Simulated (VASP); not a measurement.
# TcB in VASP: a series of runs

TcB is run at these levels: PBEsol; tasks: single point.

Program: VASP 6.6.1. These are calculated values, not measurements. Logs are shortened: lines on timing, memory, paths and dates and some standing lists are left out, and cuts for length are marked.

## (1) The cell of the first run

The structure is hexagonal, space group P6_3/mmc (No. 194). The conventional cell has a = 2.875 Å, b = 2.875 Å, c = 5.946 Å, α = 90.00°, β = 90.00°, γ = 120.00°. Tc (site symmetry -3m) has 6 B at 2.23 Å and 8 Tc at 2.88 to 2.97 Å within 3.0 Å. B (site symmetry -6m2) has 6 Tc at 2.23 Å and 6 B at 2.88 Å within 2.9 Å.

## (2) Single point, PBEsol

INCAR

```
ALGO = Normal
EDIFF = 1E-6
ENCUT = 520
GGA = PS
ISIF = 2
ISMEAR = -1
LASPH = True
LCHARG = True
LELF = True
LREAL = False
LVHAR = True
LWAVE = False
NBANDS = 24
NELM = 100
PREC = Accurate
SIGMA = 0.05
```

KPOINTS

```
k-points
0
Gamma
  8 8 4
```

POSCAR

```
TcB
1.0
    2.8754300000      0.0000000000      0.0000000000
   -1.4377200000      2.4902000000      0.0000000000
    0.0000000000      0.0000000000      5.9458600000
Tc B
2 2
Direct
    0.0000000000      0.0000000000      0.0000000000
    0.0000000000      0.0000000000      0.5000000000
    0.6666666667      0.3333333333      0.7500000000
    0.3333333333      0.6666666667      0.2500000000
```

Potentials or basis: VASP PAW PBE potentials, release 64 (Tc_pv, B).

Started as:

```sh
$ cat potpaw_PBE.64/Tc_pv/POTCAR potpaw_PBE.64/B/POTCAR > POTCAR
$ mpirun -np 1 vasp_std > vasp.out
```

OUTCAR:

```text
EDIFF = 1E-6
   ENCUT = 520
   GGA = PS
   ISIF = 2
   ISMEAR = -1
   LASPH = True
   LREAL = False
   NELM = 100
   PREC = Accurate

 ion  position               nearest neighbor table
   1  0.000  0.000  0.000-   3 2.23   4 2.23   4 2.23   3 2.23   3 2.23   4 2.23   2 2.97   2 2.97

   2  0.000  0.000  0.500-   3 2.23   4 2.23   4 2.23   3 2.23   3 2.23   4 2.23   1 2.97   1 2.97

   3  0.667  0.333  0.750-   1 2.23   2 2.23   1 2.23   2 2.23   1 2.23   2 2.23
   4  0.333  0.667  0.250-   1 2.23   2 2.23   1 2.23   2 2.23   1 2.23   2 2.23

  LATTYP: Found a hexagonal cell.
 ALAT       =     2.8754300000
 C/A-ratio  =     2.0678159441

  Lattice vectors:

 A1 = (   2.8754300000,   0.0000000000,   0.0000000000)
 A2 = (  -1.4377200000,   2.4902000000,   0.0000000000)
 A3 = (   0.0000000000,   0.0000000000,   5.9458600000)

Analysis of symmetry for initial positions (statically):
=====================================================================
 Subroutine PRICEL returns:
 Original cell was already a primitive cell.

 Routine SETGRP: Setting up the symmetry group for a
 hexagonal supercell.

 Subroutine GETGRP returns: Found 24 space group operations
 (whereof 12 operations were pure point group operations)
 out of a pool of 24 trial point group operations.

The static configuration has the point symmetry D_3d.
 The point group associated with its full space group is D_6h.

Analysis of symmetry for dynamics (positions and initial velocities):
=====================================================================
 Subroutine PRICEL returns:
 Original cell was already a primitive cell.

 Routine SETGRP: Setting up the symmetry group for a
 hexagonal supercell.

 Subroutine GETGRP returns: Found 24 space group operations
 (whereof 12 operations were pure point group operations)
 out of a pool of 24 trial point group operations.

The dynamic configuration has the point symmetry D_3d.
 The point group associated with its full space group is D_6h.

 Subroutine INISYM returns: Found 24 space group operations
 (whereof 12 operations are pure point group operations),
 and found     1 'primitive' translations

----------------------------------------------------------------------------------------

                                     Primitive cell

  volume of cell :      42.5747

  direct lattice vectors                    reciprocal lattice vectors
     2.875430000  0.000000000  0.000000000     0.347774072  0.200787784  0.000000000
    -1.437720000  2.490200000  0.000000000     0.000000000  0.401574171  0.000000000
     0.000000000  0.000000000  5.945860000     0.000000000  0.000000000  0.168184249

  length of vectors
     2.875430000  2.875436461  5.945860000     0.401575073  0.401574171  0.168184249

  position of ions in fractional coordinates (direct lattice)
     0.000000000  0.000000000  0.000000000
     0.000000000  0.000000000  0.500000000
     0.666666667  0.333333333  0.750000000
     0.333333333  0.666666667  0.250000000

  ion indices of the primitive-cell ions
   primitive index   ion index
                 1           1
                 2           2
                 3           3
                 4           4

----------------------------------------------------------------------------------------

 KPOINTS: k-points

Automatic generation of k-mesh.
 Grid dimensions read from file:
 generate k-points for:    8    8    4

 Generating k-lattice:

  Cartesian coordinates                     Fractional coordinates (reciprocal lattice)
     0.043471759  0.025098473  0.000000000     0.125000000  0.000000000  0.000000000
     0.000000000  0.050196771  0.000000000     0.000000000  0.125000000  0.000000000
     0.000000000  0.000000000  0.042046062     0.000000000  0.000000000  0.250000000

  Length of vectors
     0.050196884  0.050196771  0.042046062

  Shift w.r.t. Gamma in fractional coordinates (k-lattice)
     0.000000000  0.000000000  0.000000000

 Subroutine IBZKPT returns following result:
 ===========================================

 Found     30 irreducible k-points:

 Following reciprocal coordinates:
            Coordinates               Weight
  0.000000  0.000000  0.000000      1.000000
  0.125000 -0.000000  0.000000      6.000000
  0.250000 -0.000000  0.000000      6.000000
  0.375000 -0.000000  0.000000      6.000000
  0.500000 -0.000000  0.000000      3.000000
  0.125000  0.125000  0.000000      6.000000
[... 16 lines left out ...]
  0.250000 -0.000000  0.500000      6.000000
  0.375000 -0.000000  0.500000      6.000000
 [... further k-points ...]
   k-points           NKPTS =     30   k-points in BZ     NKDIM =     30   number of bands    NBANDS=     24
   number of dos      NEDOS =    301   number of ions     NIONS =      4
   total plane-waves  NPLWV =  27648
   dimension x,y,z NGX =    24 NGY =   24 NGZ =   48
   dimension x,y,z NGXF=    48 NGYF=   48 NGZF=   96
   ions per type =               2   2
   NGX,Y,Z   is equivalent  to a cutoff of  13.88, 13.88, 13.42 a.u.
   NGXF,Y,Z  is equivalent  to a cutoff of  27.75, 27.75, 26.84 a.u.
 SYSTEM =  unknown system
   PREC   = accura    normal or accurate (medium, high low for compatibility)
   ISTART =      0    job   : 0-new  1-cont  2-samecut
   ICHARG =      2    charge: 1-file 2-atom 10-const
   ISPIN  =      1    spin polarized calculation?
   LNONCOLLINEAR =      F non collinear calculations
   LSORBIT =      F    spin-orbit coupling
   LASPH  =      T    aspherical Exc in radial PAW
   ENCUT  =  520.0 eV  38.22 Ry    6.18 a.u.   5.35  5.35 11.06*2*pi/ulx,y,z
   NELM   =    100;   NELMIN=  2; NELMDL= -5     # of ELM steps
   EDIFF  = 0.1E-05   stopping-criterion for ELM
   LREAL  =      F    real-space projection
   EDIFFG = 0.1E-04   stopping-criterion for IOM
   NSW    =      0    number of steps for IOM
   IBRION =     -1    ionic relax: 0-MD 1-quasi-New 2-CG
   NFREE  =      0    steps in history (QN), initial steepest desc. (CG)
   ISIF   =      2    stress and relaxation
   ISYM   =      2    0-nonsym 1-usesym 2-fastsym
   POTIM  = 0.5000    time-step for ionic-motion
   TEBEG  =    0.0;   TEEND  =   0.0 temperature during run
   PSTRESS=    0.0 pullay stress
   NELECT =      32.0000    total number of electrons
   NUPDOWN=      -1.0000    fix difference up-down
   EMIN   =  10.00;   EMAX   =-10.00  energy-range for DOS
   EFERMI =   0.00;   METHOD = LEGACY
   ISMEAR =    -1;   SIGMA  =   0.05  broadening in eV -4-tet -1-fermi 0-gaus
   EFERMI_NEDOS =   21; number of points for ismear=-14 and -15
   IALGO  =     38    algorithm
   IMIX   =      4    mixing-type and parameters
     AMIX     =   0.40;   BMIX     =  1.00
     AMIX_MAG =   1.60;   BMIX_MAG =  1.00
  volume/ion in A,a.u.               =      10.64        71.83
  Fermi-wavevector in a.u.,A,eV,Ry     =   1.488473  2.812806 30.144408  2.215551
  Thomas-Fermi vector in A             =   2.601503
   LORBIT       =      0    0 simple, 1 ext, 2 COOP (PROOUT), +10 PAW based schemes
   GGA     = PS    functional components
   LHFCALC =     F    Hartree Fock is set to
   AEXX    =    0.0000 exact exchange contribution
   IVDW    =     0    specifies the selected vdW correction
   LEPSILON=     F    determine dielectric tensor
   LRPA    =     F    only Hartree local field effects (RPA)
 non-spin polarized calculation
  energy-cutoff  :      520.00
  volume of cell :       42.57
 maximum number of plane-waves:      1174
 NGX is ok and might be reduce to    24
   NGX = 11   NGY = 11   NGZ = 23

 number of electron      31.9999993 magnetization

 Free energy of the ion-electron system (eV)
  ---------------------------------------------------
  ext. energy  EPLUGINS =         0.00000000
  ---------------------------------------------------
  free energy    TOTEN  =       -37.59084026 eV

  energy without entropy =      -37.57724729  energy(sigma->0) =      -37.58404377

 E-fermi :  10.2287     XC(G=0): -13.3490

 val. band max:       10.2080462786   @ k =   0.1250   0.1250   0.0000
 cond. band min:      10.2572748441   @ k =   0.3750   0.2500   0.0000
 fundamental gap:      0.0492285654
 Fermi energy:        10.2286843376

 k-point     1 :       0.0000    0.0000    0.0000
  band No.  band energies     occupation
      1     -28.5406      2.00000
      2     -28.1925      2.00000
      3     -28.1351      2.00000
      4     -28.1350      2.00000
      5     -28.1064      2.00000
      6     -28.1063      2.00000
[... 16 lines left out ...]
     23      19.7663      0.00000
     24      19.7663      0.00000

 k-point     2 :       0.1250   -0.0000    0.0000
  band No.  band energies     occupation
      1     -28.5235      2.00000
      2     -28.2309      2.00000
      3     -28.1994      2.00000
      4     -28.1791      2.00000
      5     -28.1574      2.00000
      6     -28.1277      2.00000
[... 16 lines left out ...]
     23      18.9290      0.00000
     24      19.3780      0.00000

 k-point     3 :       0.2500   -0.0000    0.0000
  band No.  band energies     occupation
      1     -28.4822      2.00000
      2     -28.4574      2.00000
      3     -28.4199      2.00000
      4     -28.2108      2.00000
      5     -28.1792      2.00000
      6     -28.1466      2.00000
[... 16 lines left out ...]
     23      17.8778      0.00000
     24      19.3230      0.00000
[... 514 lines left out ...]
 k-point    23 :       0.2500   -0.0000    0.5000
  band No.  band energies     occupation
      1     -28.4391      2.00000
      2     -28.4391      2.00000
      3     -28.3160      2.00000
      4     -28.3160      2.00000
      5     -28.1950      2.00000
      6     -28.1950      2.00000
[... 16 lines left out ...]
     23      17.6095      0.00000
     24      17.6095      0.00000

 k-point    24 :       0.3750   -0.0000    0.5000
  band No.  band energies     occupation
      1     -28.6564      2.00000
      2     -28.6564      2.00000
      3     -28.2789      2.00000
      4     -28.2789      2.00000
      5     -28.2470      2.00000
      6     -28.2470      2.00000
[... 16 lines left out ...]
     23      18.0216      0.00000
     24      18.0216      0.00000

 [... further k-points ...]

------------------------ aborting loop because EDIFF is reached ----------------------------------------

  FORCE on cell =-STRESS in cart. coord.  units (eV):
  Direction    XX          YY          ZZ          XY          YZ          ZX
  --------------------------------------------------------------------------------------
  -------------------------------------------------------------------------------------
  Total       -2.5441772     -2.5441866     -2.2939539      0.0000051      0.0000000      0.0000000
  in kB      -95.7428247    -95.7431764    -86.3263874      0.0001922      0.0000000      0.0000000
  external PRESSURE =     -92.6041295 kB  Pullay stress =       0.0000000 kB

 VOLUME and BASIS-vectors are now :
 -----------------------------------------------------------------------------
  energy-cutoff  :      520.00
  volume of cell :       42.57
      direct lattice vectors                 reciprocal lattice vectors
     2.875430000  0.000000000  0.000000000     0.347774072  0.200787784  0.000000000
    -1.437720000  2.490200000  0.000000000     0.000000000  0.401574171  0.000000000
     0.000000000  0.000000000  5.945860000     0.000000000  0.000000000  0.168184249

 POSITION                                       TOTAL-FORCE (eV/Angst)
 -----------------------------------------------------------------------------------
      0.00000      0.00000      0.00000         0.000000      0.000000      0.000000
      0.00000      0.00000      2.97293         0.000000      0.000000      0.000000
      1.43771      0.83007      4.45939        -0.000000      0.000000      0.000000
     -0.00000      1.66013      1.48646         0.000000     -0.000000     -0.000000
 -----------------------------------------------------------------------------------
    total drift:                               -0.000000      0.000000      0.000000

  FREE ENERGIE OF THE ION-ELECTRON SYSTEM (eV)
  ---------------------------------------------------
  free  energy   TOTEN  =       -37.5908402555 eV

  energy  without entropy=      -37.5772472870  energy(sigma->0) =      -37.58404377
```

It took 16 s on 1 thread of Intel Xeon 6975P-C (Granite Rapids), shared host; peak memory 0.18 GiB.

What came out:

```yaml
Free_energy: -37.5908 eV
Pressure: -9.3 GPa
Band_gap_on_the_k_mesh: zero (bands 16 and 17 overlap by 0.89 eV)
```

Caveat: the cell stands under tension; the PAW data sets were made with another functional, which shifts forces and pressure a little.

## (3) Single point, PBEsol

This run uses another cell than the first one, of 10.41 Å³/atom.

INCAR

```
SYSTEM = TcB
PREC = Accurate
ENCUT = 520
EDIFF = 1E-7
ISMEAR = -1
SIGMA = 0.05
LREAL = .False.
LASPH = .True.
NELM = 100
ALGO = Normal
ISIF = 2
LWAVE = .False.
LCHARG = .True.
GGA = PS
LELF = .True.
LVHAR = .True.
NBANDS = 24
```

KPOINTS

```
regular mesh
0
Gamma
  8 8 4
  0 0 0
```

POSCAR

```
TcB
1.0
    2.8754132245      0.0105668164      0.0000000000
   -1.4285604492      2.4534729076      0.0000000000
    0.0000000000      0.0000000000      5.8884591465
Tc B
2 2
Direct
    0.0000000000      0.0000000000      0.0000000000
    0.0000000000      0.0000000000      0.5000000000
    0.6634306919      0.3300809796      0.7500000000
    0.3365693081      0.6699190204      0.2500000000
```

Potentials or basis: VASP PAW PBE potentials, release 64 (Tc_pv, B).

Started as:

```sh
$ cat potpaw_PBE.64/Tc_pv/POTCAR potpaw_PBE.64/B/POTCAR > POTCAR
$ mpirun -np 1 vasp_std > vasp.out
```

Wall time 52 s (1 thread of Intel Xeon 6975P-C (Granite Rapids), shared host); peak memory 0.23 GiB.

Results (log left out):

```yaml
Free_energy: -37.6185 eV
Pressure: -2.4 GPa
Band_gap_on_the_k_mesh: zero (bands 16 and 17 overlap by 1.01 eV)
```

Stress tensor (GPa, compression positive):
```
-5.66 -1.35  0.00
-1.35 -1.20  0.00
 0.00  0.00 -0.36
```

Levels at points of the mesh, in eV from the Fermi level:
| k point | band 12 | band 13 | band 14 | band 15 | band 16 | band 17 | band 18 | band 19 | band 20 | band 21 |
| --- | --- | --- | --- | --- | --- | --- | --- | --- | --- | --- |
| (0.00, 0.00, 0.00) | -2.61 | -1.44 | -1.22 | -0.49 | -0.35 | 1.35 | 1.42 | 1.85 | 2.32 | 4.99 |
| (0.50, 0.00, 0.00) | -2.81 | -2.21 | -1.91 | -0.29 | 0.72 | 2.27 | 2.44 | 2.59 | 3.08 | 4.51 |
| (0.00, 0.50, 0.00) | -3.03 | -2.16 | -1.86 | -0.12 | 0.60 | 2.33 | 2.50 | 2.63 | 2.81 | 4.60 |
| (0.50, 0.50, 0.00) | -2.92 | -2.18 | -1.88 | -0.21 | 0.66 | 2.29 | 2.45 | 2.63 | 2.95 | 4.57 |
| (0.00, 0.00, 0.50) | -2.19 | -1.97 | -1.97 | 0.20 | 0.20 | 0.32 | 0.32 | 1.63 | 1.63 | 7.40 |
| (0.50, 0.00, 0.50) | -3.07 | -1.64 | -1.64 | -1.07 | -1.07 | 2.36 | 2.36 | 3.67 | 3.67 | 6.72 |
| (0.00, 0.50, 0.50) | -2.98 | -1.85 | -1.85 | -0.94 | -0.94 | 2.41 | 2.41 | 3.69 | 3.69 | 6.57 |
| (0.50, 0.50, 0.50) | -3.02 | -1.75 | -1.75 | -1.01 | -1.01 | 2.38 | 2.38 | 3.69 | 3.69 | 6.64 |

Caveat: the stress differs along the axes, from -6 to -0 GPa; the PAW data sets were made with another functional, which shifts forces and pressure a little.

The gap in the log of VASP goes by the Fermi energy; the results here count the filled bands.